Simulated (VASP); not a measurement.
# SrFeO3: accuracy against cost in the smearing and precision settings, part 4 of 4

Aim: find what the smearing and precision settings change for SrFeO3, and what they cost. The series runs use PBEsol. The start is a computed cell from the Materials Project.

VASP 6.6.1; PBEsol, spin-polarised from a ferromagnetic start (one magnetic atom a cell); plane waves and PAW (Sr_sv, Fe, O).

Still holding for the runs below: The cell holds one magnetic atom, so no antiferromagnetic order fits into it. Experiment finds antiferromagnetic order in this phase (below 133 K, arxiv:1207.0921), so this ferromagnetic run describes another state. The k-mesh is coarse for a metal.

So far. Step 18 (Precision settings: PREC = Accurate): Against the first of the series the energy moves by +1.17 meV an atom and the pressure by -0.07 GPa, after 16 cycles in 21 s. Step 19 (Precision settings: LREAL = Auto): Against PREC = Accurate, on which this run builds, the energy moves by -0.25 meV an atom and the pressure by -0.01 GPa, after 16 cycles in 29 s.

### 20. Precision settings: ADDGRID on

File INCAR:

```
SYSTEM = SrFeO3
PREC = Accurate
ENCUT = 520
EDIFF = 1E-06
NELM = 100
ISMEAR = -1
SIGMA = 0.05
LREAL = .FALSE.
ALGO = Normal
GGA = PS
NBANDS = 28
ISPIN = 2
MAGMOM = 0 3 0 0 0
LASPH = .TRUE.
LMAXMIX = 4
LORBIT = 11
LWAVE = .FALSE.
LCHARG = .FALSE.
KPAR = 4
ISIF = 2
ADDGRID = .TRUE.
```

File POSCAR:

```
SrFeO3
1.0
    3.8288137933      0.0000000000      0.0000000000
    0.0000000000      3.8288137933      0.0000000000
    0.0000000000      0.0000000000      3.8288137933
Sr Fe O
1 1 3
Direct
    0.0000000000      0.0000000000      0.0000000000
    0.5000000000      0.5000000000      0.5000000000
    0.0000000000      0.5000000000      0.5000000000
    0.5000000000      0.0000000000      0.5000000000
    0.5000000000      0.5000000000      0.0000000000
```

File KPOINTS:

```
Automatic mesh
0
Gamma
6 6 6
0 0 0
```

The projector-augmented-wave data sets are Sr_sv, Fe and O (PBE family, release 64).

Run with:

```
mpirun -np 4 vasp_std
```

Log:

```text
[... set-up lines as in an earlier step ...]
 entering main loop
       N       E                     dE             d eps       ncg     rms          rms(c)
DAV:   1     0.314751672531E+03    0.31475E+03   -0.17917E+04  2240   0.139E+03
DAV:   2    -0.159119425832E+02   -0.33066E+03   -0.30544E+03  2388   0.353E+02
DAV:   3    -0.467812782985E+02   -0.30869E+02   -0.30115E+02  2832   0.119E+02
DAV:   4    -0.477987140785E+02   -0.10174E+01   -0.10121E+01  3432   0.199E+01
[...]
DAV:  14    -0.366687669340E+02   -0.39217E-04   -0.14293E-04  3344   0.149E-01    0.549E-02
DAV:  15    -0.366687627371E+02    0.41969E-05   -0.15006E-05  3180   0.730E-02    0.305E-02
DAV:  16    -0.366687624951E+02    0.24200E-06   -0.24931E-06  2072   0.173E-02
   1 F= -.36668762E+02 E0= -.36658304E+02  d E =-.209170E-01  mag=     3.3530
```

Elapsed: 30 s, on 4 MPI ranks of AMD EPYC 7R43, shared host; peak memory 0.97 GiB; 1.9 min of CPU time.

OUTCAR, selected parts (step 20):

```text
  Total       -1.7386251     -1.7386251     -1.7386251      0.0000000      0.0000000      0.0000000
  in kB      -49.6276602    -49.6276602    -49.6276602      0.0000000      0.0000000      0.0000000
  external PRESSURE =     -49.6276602 kB  Pullay stress =       0.0000000 kB

  FREE ENERGIE OF THE ION-ELECTRON SYSTEM (eV)
  ---------------------------------------------------
  free  energy   TOTEN  =       -36.6687624951 eV

  energy  without entropy=      -36.6478454734  energy(sigma->0) =      -36.65830398

[... 4 parts as in an earlier step ...]

[... 1 further part left out ...]
[key lines of the parts left out:]
E-fermi :   3.6682
```

Against PREC = Accurate, on which this run builds, the energy moves by -0.01 meV an atom while the pressure stays within 0.01 GPa, after 16 cycles in 30 s.

### 21. Precision settings: LASPH off

INCAR: that of step 20 with these lines changed.

```diff
@@ -13,3 +13,3 @@
 MAGMOM = 0 3 0 0 0
-LASPH = .TRUE.
+LASPH = .FALSE.
 LMAXMIX = 4
@@ -20,2 +20 @@
 ISIF = 2
-ADDGRID = .TRUE.
```

POSCAR is that of step 20.

KPOINTS is that of step 20.

Run with:

```
mpirun -np 4 vasp_std
```

Log:

```text
[... set-up lines as in an earlier step ...]
 entering main loop
       N       E                     dE             d eps       ncg     rms          rms(c)
DAV:   1     0.314751720153E+03    0.31475E+03   -0.17917E+04  2240   0.139E+03
[... 1 cycle as in an earlier step ...]
DAV:   3    -0.467812516592E+02   -0.30869E+02   -0.30115E+02  2832   0.119E+02
[... 1 cycle as in an earlier step ...]
DAV:   5    -0.478212201161E+02   -0.22532E-01   -0.22517E-01  2736   0.241E+00    0.336E+01
DAV:   6    -0.505571367855E+02   -0.27359E+01   -0.60278E+01  2920   0.967E+01    0.643E+01
DAV:   7    -0.374858736502E+02    0.13071E+02   -0.36467E+01  2492   0.115E+02    0.162E+01
DAV:   8    -0.366309026928E+02    0.85497E+00   -0.41773E+00  3204   0.260E+01    0.631E+00
[...]
DAV:  15    -0.366545250084E+02    0.61728E-05   -0.15178E-05  3188   0.762E-02    0.352E-02
DAV:  16    -0.366545233168E+02    0.16917E-05   -0.54896E-06  2812   0.359E-02    0.170E-02
DAV:  17    -0.366545230214E+02    0.29540E-06   -0.10698E-06  1608   0.147E-02
   1 F= -.36654523E+02 E0= -.36644359E+02  d E =-.203277E-01  mag=     3.3898
```

Run time: 19 s. Hardware: 4 MPI ranks; peak memory 0.69 GiB.

Parts of OUTCAR (step 21):

```text
  Total       -1.6688380     -1.6688380     -1.6688380      0.0000000      0.0000000      0.0000000
  in kB      -47.6356431    -47.6356431    -47.6356431      0.0000000      0.0000000      0.0000000
  external PRESSURE =     -47.6356431 kB  Pullay stress =       0.0000000 kB

  FREE ENERGIE OF THE ION-ELECTRON SYSTEM (eV)
  ---------------------------------------------------
  free  energy   TOTEN  =       -36.6545230214 eV

  energy  without entropy=      -36.6341952893  energy(sigma->0) =      -36.64435916

 magnetization (x)
# of ion       s       p       d       tot
------------------------------------------
    1        0.002   0.005   0.006   0.012
    2        0.013   0.011   2.728   2.752
    3        0.010   0.138   0.000   0.148
    4        0.010   0.138   0.000   0.148
    5        0.010   0.138   0.000   0.148
--------------------------------------------------
tot          0.044   0.429   2.734   3.208

[... 3 parts as in an earlier step ...]

[... 1 further part left out ...]
[key lines of the parts left out:]
E-fermi :   3.6595
```

Against PREC = Accurate, on which this run builds, the energy moves by +2.78 meV an atom and the pressure by +0.20 GPa, after 17 cycles in 19 s.

### 22. The precision settings series as a table

This step: convergence of PBEsol results with the precision; plane waves and PAW (VASP 6.6.1).

Derived from the runs above.

Differences are taken from the run with PREC = Normal. Results of the series, by row:

| setting | status | energy less the reference (meV/atom) | pressure (GPa) | moment (μB) | SCF cycles | wall time (s) |
| --- | --- | --- | --- | --- | --- | --- |
| PREC = Low | converged | -1.168 | -4.891 | 3.356 | 16 | 18.2 |
| PREC = Medium | converged | -0.1363 | -4.966 | 3.353 | 16 | 21 |
| PREC = Normal | converged | 0 | -4.969 | 3.353 | 16 | 20 |
| PREC = Single | converged | -0.5258 | -4.92 | 3.353 | 16 | 23 |
| PREC = Accurate | converged | 0.00255 | -4.961 | 3.353 | 16 | 21 |
| LREAL = Auto | converged | -0.2507 | -4.975 | 3.353 | 16 | 29 |
| ADDGRID = .TRUE. | converged | -0.00389 | -4.963 | 3.353 | 16 | 30 |
| LASPH = .FALSE. | converged | 2.785 | -4.764 | 3.39 | 17 | 19.2 |

### 23. What came out

```
spread of the pressure over the smearing           : 1.73 GPa
spread of the energy over the smearing             : 42.0 meV/atom
spread of the pressure over the precision settings : 0.211 GPa
spread of the energy over the precision settings   : 3.95 meV/atom
```

What this shows: The usual rule keeps the entropy term T·S under 1 meV an atom, which holds up to a width of 0.01 eV for Fermi-Dirac and 0.2 eV for second-order Methfessel-Paxton. That rule is made for Methfessel-Paxton; with the other schemes the zero-width estimate is the energy to use. Farthest in energy from the narrowest smearing lies ISMEAR = -1, SIGMA = 0.5 (+37.7 meV an atom, +1.54 GPa). On a fixed mesh a narrow width is not the exact answer for a metal: it samples the Fermi surface more noisily. Among the precision settings, LASPH = .FALSE. moves the energy most against PREC = Accurate (+2.8 meV an atom), and LASPH = .FALSE. the pressure (+0.20 GPa). No setting beats the 21 s of PREC = Accurate by a fifth or more; the slowest converged run is ADDGRID = .TRUE., at 30 s. On a shared host such times are rough. LREAL = Auto is slower here: projection in real space pays only in large cells. Forces vanish by symmetry in this cell, so the series can't test them.

[Lines on the potential files, build, host, timing and source positions are cut from VASP's logs without a mark.]

[Logs are printed without paths, hosts, clocks, repeated set-up lines and the standing remarks that a program may print on its own settings, such as how far it seeks lower states.]

[Hosts, paths, dates, database ids (printed as entryN), source tags and the programs' standing remarks are cut or masked in the printed files.]

[A measured line is paired with the nearest computed mode of its activity, which favours agreement.]

[In band tables of VASP the shares of atoms and orbitals are scaled to a sum of 1 inside the atoms' spheres.]
